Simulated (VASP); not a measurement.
# LiH2BrO (Cmcm) in VASP: a series of runs, part 2 of 2

VASP 6.6.1.

**3. Electric field gradients, PBE**

File INCAR:

```
PREC     = Accurate       # precision mode
ENCUT    = 520            # plane-wave cutoff, eV
EDIFF    = 1E-8           # SCF threshold, eV
ISMEAR   = -1             # smearing method
SIGMA    = 0.02           # smearing width, eV
LREAL    = Auto         
LASPH    = T              # aspherical terms in the spheres
NELM     = 100            # most SCF steps
ALGO     = Fast           # electronic algorithm
ISIF     = 2              # what is computed and relaxed
LWAVE    = F              # write WAVECAR
LCHARG   = F              # write CHGCAR
GGA      = PE             # functional
LEFG     = T            
NBANDS   = 52             # bands
```

File KPOINTS:

```
Automatic mesh
0
Gamma
  4 4 3
```

File POSCAR:

```
LiH2BrO
1.0
    4.0641590000     -4.1005540000      0.0000000000
    4.0641590000      4.1005540000      0.0000000000
    0.0000000000      0.0000000000      8.0464620000
Li H Br O
4 8 4 4
Direct
    0.0000000000      0.0000000000      0.0000000000
    0.0000000000      0.0000000000      0.5000000000
    0.6828300000      0.3171700000      0.2500000000
    0.3171700000      0.6828300000      0.7500000000
    0.6005850000      0.2098350000      0.9412660000
    0.2098350000      0.6005850000      0.0587340000
    0.2098350000      0.6005850000      0.4412660000
    0.6005850000      0.2098350000      0.5587340000
    0.7901650000      0.3994150000      0.5587340000
    0.3994150000      0.7901650000      0.0587340000
    0.7901650000      0.3994150000      0.9412660000
    0.3994150000      0.7901650000      0.4412660000
    0.2196930000      0.2772510000      0.2500000000
    0.2772510000      0.2196930000      0.7500000000
    0.7227490000      0.7803070000      0.2500000000
    0.7803070000      0.7227490000      0.7500000000
    0.7446500000      0.2553500000      0.0003390000
    0.7446500000      0.2553500000      0.4996610000
    0.2553500000      0.7446500000      0.5003390000
    0.2553500000      0.7446500000      0.9996610000
```

Potentials or basis: VASP PAW PBE potentials, release 64 (Li_sv, H, Br, O).

Command:

```console
cat potpaw_PBE.64/Li_sv/POTCAR potpaw_PBE.64/H/POTCAR potpaw_PBE.64/Br/POTCAR potpaw_PBE.64/O/POTCAR > POTCAR
mpirun -np 1 vasp_std > vasp.out
```

OUTCAR:

```text
PREC = Accurate
   ENCUT = 520
   EDIFF = 1E-8
   ISMEAR = -1
   LREAL = Auto
   LASPH = T
   NELM = 100
   ISIF = 2
   GGA = PE

 ion  position               nearest neighbor table
   1  0.000  0.000  0.000-  17 2.09  20 2.09
   2  0.000  0.000  0.500-  18 2.09  19 2.09
   3  0.683  0.317  0.250-  17 2.07  18 2.07  13 2.68  15 2.68
   4  0.317  0.683  0.750-  19 2.07  20 2.07  14 2.68  16 2.68
   5  0.601  0.210  0.941-  17 0.99
   6  0.210  0.601  0.059-  20 0.99
   7  0.210  0.601  0.441-  19 0.99
   8  0.601  0.210  0.559-  18 0.99
   9  0.790  0.399  0.559-  18 0.99
  10  0.399  0.790  0.059-  20 0.99
  11  0.790  0.399  0.941-  17 0.99
  12  0.399  0.790  0.441-  19 0.99
  13  0.220  0.277  0.250-   3 2.68
  14  0.277  0.220  0.750-   4 2.68
  15  0.723  0.780  0.250-   3 2.68
  16  0.780  0.723  0.750-   4 2.68
  17  0.745  0.255  0.000-   5 0.99  11 0.99   3 2.07   1 2.09
  18  0.745  0.255  0.500-   8 0.99   9 0.99   3 2.07   2 2.09
  19  0.255  0.745  0.500-   7 0.99  12 0.99   4 2.07   2 2.09
  20  0.255  0.745  1.000-   6 0.99  10 0.99   4 2.07   1 2.09

  LATTYP: Found a base centered orthorhombic cell.
 ALAT       =     8.1283180000
 B/A-ratio  =     1.0089551122
 C/A-ratio  =     0.9899295279

  Lattice vectors:

 A1 = (   4.0641590000,  -4.1005540000,   0.0000000000)
 A2 = (   4.0641590000,   4.1005540000,   0.0000000000)
 A3 = (   0.0000000000,   0.0000000000,   8.0464620000)

Analysis of symmetry for initial positions (statically):
=====================================================================
 Subroutine PRICEL returns:
 Original cell was already a primitive cell.

 Routine SETGRP: Setting up the symmetry group for a
 base centered orthorhombic supercell.

 Subroutine GETGRP returns: Found  8 space group operations
 (whereof  4 operations were pure point group operations)
 out of a pool of  8 trial point group operations.

The static configuration has the point symmetry C_2h.
 The point group associated with its full space group is D_2h.

Analysis of symmetry for dynamics (positions and initial velocities):
=====================================================================
 Subroutine PRICEL returns:
 Original cell was already a primitive cell.

 Routine SETGRP: Setting up the symmetry group for a
 base centered orthorhombic supercell.

 Subroutine GETGRP returns: Found  8 space group operations
 (whereof  4 operations were pure point group operations)
 out of a pool of  8 trial point group operations.

The dynamic configuration has the point symmetry C_2h.
 The point group associated with its full space group is D_2h.

 Subroutine INISYM returns: Found  8 space group operations
 (whereof  4 operations are pure point group operations),
 and found     1 'primitive' translations

----------------------------------------------------------------------------------------

                                     Primitive cell

  volume of cell :     268.1935

  direct lattice vectors                    reciprocal lattice vectors
[... 147 lines left out ...]
 maximum number of plane-waves:      7250
 NGX is ok and might be reduce to    48
   NGX = 21   NGY = 21   NGZ = 29

 number of electron      71.9999954 magnetization

 Free energy of the ion-electron system (eV)
  ---------------------------------------------------
  ext. energy  EPLUGINS =         0.00000000
  ---------------------------------------------------
  free energy    TOTEN  =       -86.40961791 eV

  energy without entropy =      -86.40961791  energy(sigma->0) =      -86.40961791

 E-fermi :  -0.1186     XC(G=0):  -8.1196

 val. band max:       -0.6746446883   @ k =   0.0000   0.0000   0.0000
 cond. band min:       3.6296078357   @ k =   0.0000   0.0000   0.0000
 fundamental gap:      4.3042525239
 Fermi energy:        -0.1186250296

 k-point     1 :       0.0000    0.0000    0.0000
  band No.  band energies     occupation
      1     -44.5773      2.00000
      2     -44.5771      2.00000
      3     -44.4980      2.00000
      4     -44.4980      2.00000
      5     -20.5501      2.00000
      6     -20.5326      2.00000
[... 703 lines left out ...]
     47       8.3147      0.00000
     48       8.4309      0.00000
 [bands above 48 left out]

------------------------ aborting loop because EDIFF is reached ----------------------------------------

  FORCE on cell =-STRESS in cart. coord.  units (eV):
  Direction    XX          YY          ZZ          XY          YZ          ZX
  --------------------------------------------------------------------------------------
  -------------------------------------------------------------------------------------
  Total       -0.4786045     -1.3575479     -1.4764697      0.0000000      0.0000000      0.0000000
  in kB       -2.8591645     -8.1099382     -8.8203729      0.0000000      0.0000000      0.0000000
  external PRESSURE =      -6.5964919 kB  Pullay stress =       0.0000000 kB

 VOLUME and BASIS-vectors are now :
 -----------------------------------------------------------------------------
  energy-cutoff  :      520.00
  volume of cell :      268.19
      direct lattice vectors                 reciprocal lattice vectors
     4.064159000 -4.100554000  0.000000000     0.123026683 -0.121934743  0.000000000
     4.064159000  4.100554000  0.000000000     0.123026683  0.121934743  0.000000000
     0.000000000  0.000000000  8.046462000     0.000000000  0.000000000  0.124278223

 POSITION                                       TOTAL-FORCE (eV/Angst)
 -----------------------------------------------------------------------------------
      0.00000      0.00000      0.00000         0.000000     -0.000000     -0.000000
      0.00000      0.00000      4.02323         0.000000     -0.000000     -0.000000
      4.06416     -1.49941      2.01162         0.000000     -0.058877     -0.000000
      4.06416      1.49941      6.03485         0.000000      0.058877     -0.000000
      3.29368     -1.60229      7.57386         0.034105     -0.034941      0.000914
      3.29368      1.60229      0.47260         0.034105      0.034941     -0.000914
[... 12 lines left out ...]
      4.06416      2.00640      4.02596         0.000000     -0.061438     -0.011811
      4.06416      2.00640      8.04373         0.000000     -0.061438      0.011811
 -----------------------------------------------------------------------------------
    total drift:                               -0.000000     -0.000000     -0.000000

  FREE ENERGIE OF THE ION-ELECTRON SYSTEM (eV)
  ---------------------------------------------------
  free  energy   TOTEN  =       -86.4096179133 eV

  energy  without entropy=      -86.4096179133  energy(sigma->0) =      -86.40961791

 Electric field gradients (V/A^2)
---------------------------------------------------------------------
 ion       V_xx      V_yy      V_zz      V_xy      V_xz      V_yz
---------------------------------------------------------------------
   1       0.710    -1.358     0.647    -0.000     0.000     0.100
   2       0.710    -1.358     0.647     0.000    -0.000    -0.100
   3       0.621     0.691    -1.313    -0.000     0.000    -0.000
   4       0.621     0.691    -1.313    -0.000    -0.000     0.000
   5      16.578   -10.091    -6.487   -15.343    18.103   -10.831
   6      16.578   -10.091    -6.487    15.343   -18.103   -10.831
[... 12 lines left out ...]
  19     118.223   -71.425   -46.798    -0.000     0.000    75.033
  20     118.223   -71.425   -46.798    -0.000     0.000   -75.033
---------------------------------------------------------------------

 Electric field gradients after diagonalization (V/A^2)
 (convention: |V_zz| > |V_xx| > |V_yy|)
----------------------------------------------------------------------
 ion       V_xx      V_yy      V_zz     asymmetry (V_yy - V_xx)/ V_zz
----------------------------------------------------------------------
   1       0.710     0.652    -1.363       0.043
   2       0.710     0.652    -1.363       0.043
   3       0.691     0.621    -1.313       0.053
   4       0.691     0.621    -1.313       0.053
   5     -19.269   -15.090    34.360       0.122
   6     -19.269   -15.090    34.360       0.122
[... 12 lines left out ...]
  19     118.223    16.925  -135.148       0.750
  20     118.223    16.925  -135.148       0.750
----------------------------------------------------------------------

           NMR quadrupolar parameters

 Cq : quadrupolar parameter    Cq=e*Q*V_zz/h
 eta: asymmetry parameters     (V_yy - V_xx)/ V_zz
 Q  : nuclear electric quadrupole moment in mb (millibarn)
----------------------------------------------------------------------
 ion       Cq(MHz)       eta       Q (mb)
----------------------------------------------------------------------
   1      -0.003       0.043       1.000
   2      -0.003       0.043       1.000
   3      -0.003       0.053       1.000
   4      -0.003       0.053       1.000
   5       0.083       0.122       1.000
   6       0.083       0.122       1.000
[... 12 lines left out ...]
  19      -0.327       0.750       1.000
  20      -0.327       0.750       1.000
----------------------------------------------------------------------
```

Run time: 8 min. Hardware: 1 thread of Intel Xeon 6975P-C (Granite Rapids), shared host; peak memory 0.42 GiB.

What came out:

- Free energy: -86.4096 eV
- Largest force: 0.063 eV/Å
- Band gap on the k mesh: 4.30 eV, direct

Forces in eV/Å, atoms in the order of the input:
```
Li   0.000  0.000  0.000
Li   0.000  0.000  0.000
Li   0.000 -0.059  0.000
Li   0.000  0.059  0.000
H    0.034 -0.035  0.001
H    0.034  0.035 -0.001
H    0.034  0.035  0.001
H    0.034 -0.035 -0.001
H   -0.034 -0.035 -0.001
H   -0.034  0.035 -0.001
H   -0.034 -0.035  0.001
H   -0.034  0.035  0.001
Br  -0.041  0.030  0.000
Br  -0.041 -0.030  0.000
Br   0.041  0.030  0.000
Br   0.041 -0.030  0.000
O    0.000  0.061 -0.012
O    0.000  0.061  0.012
O    0.000 -0.061 -0.012
O    0.000 -0.061  0.012
```

Electric field gradients, principal values (V/Å²):
```csv
atom,Vxx,Vyy,Vzz
1 Li,0.652,0.710,-1.363
2 Li,0.652,0.710,-1.363
3 Li,0.621,0.691,-1.313
4 Li,0.621,0.691,-1.313
5 H,-15.090,-19.269,34.360
6 H,-15.090,-19.269,34.360
7 H,-15.090,-19.269,34.360
8 H,-15.090,-19.269,34.360
9 H,-15.090,-19.269,34.360
10 H,-15.090,-19.269,34.360
11 H,-15.090,-19.269,34.360
12 H,-15.090,-19.269,34.360
13 Br,-2.368,-18.682,21.049
14 Br,-2.368,-18.682,21.049
15 Br,-2.368,-18.682,21.049
16 Br,-2.368,-18.682,21.049
17 O,16.925,118.223,-135.148
18 O,16.925,118.223,-135.148
19 O,16.925,118.223,-135.148
20 O,16.925,118.223,-135.148
```

Caveat: the cutoff is under 1.25 times the usual one of these potentials, so pressure, stress and relaxed cells hold a basis-set (Pulay) error.
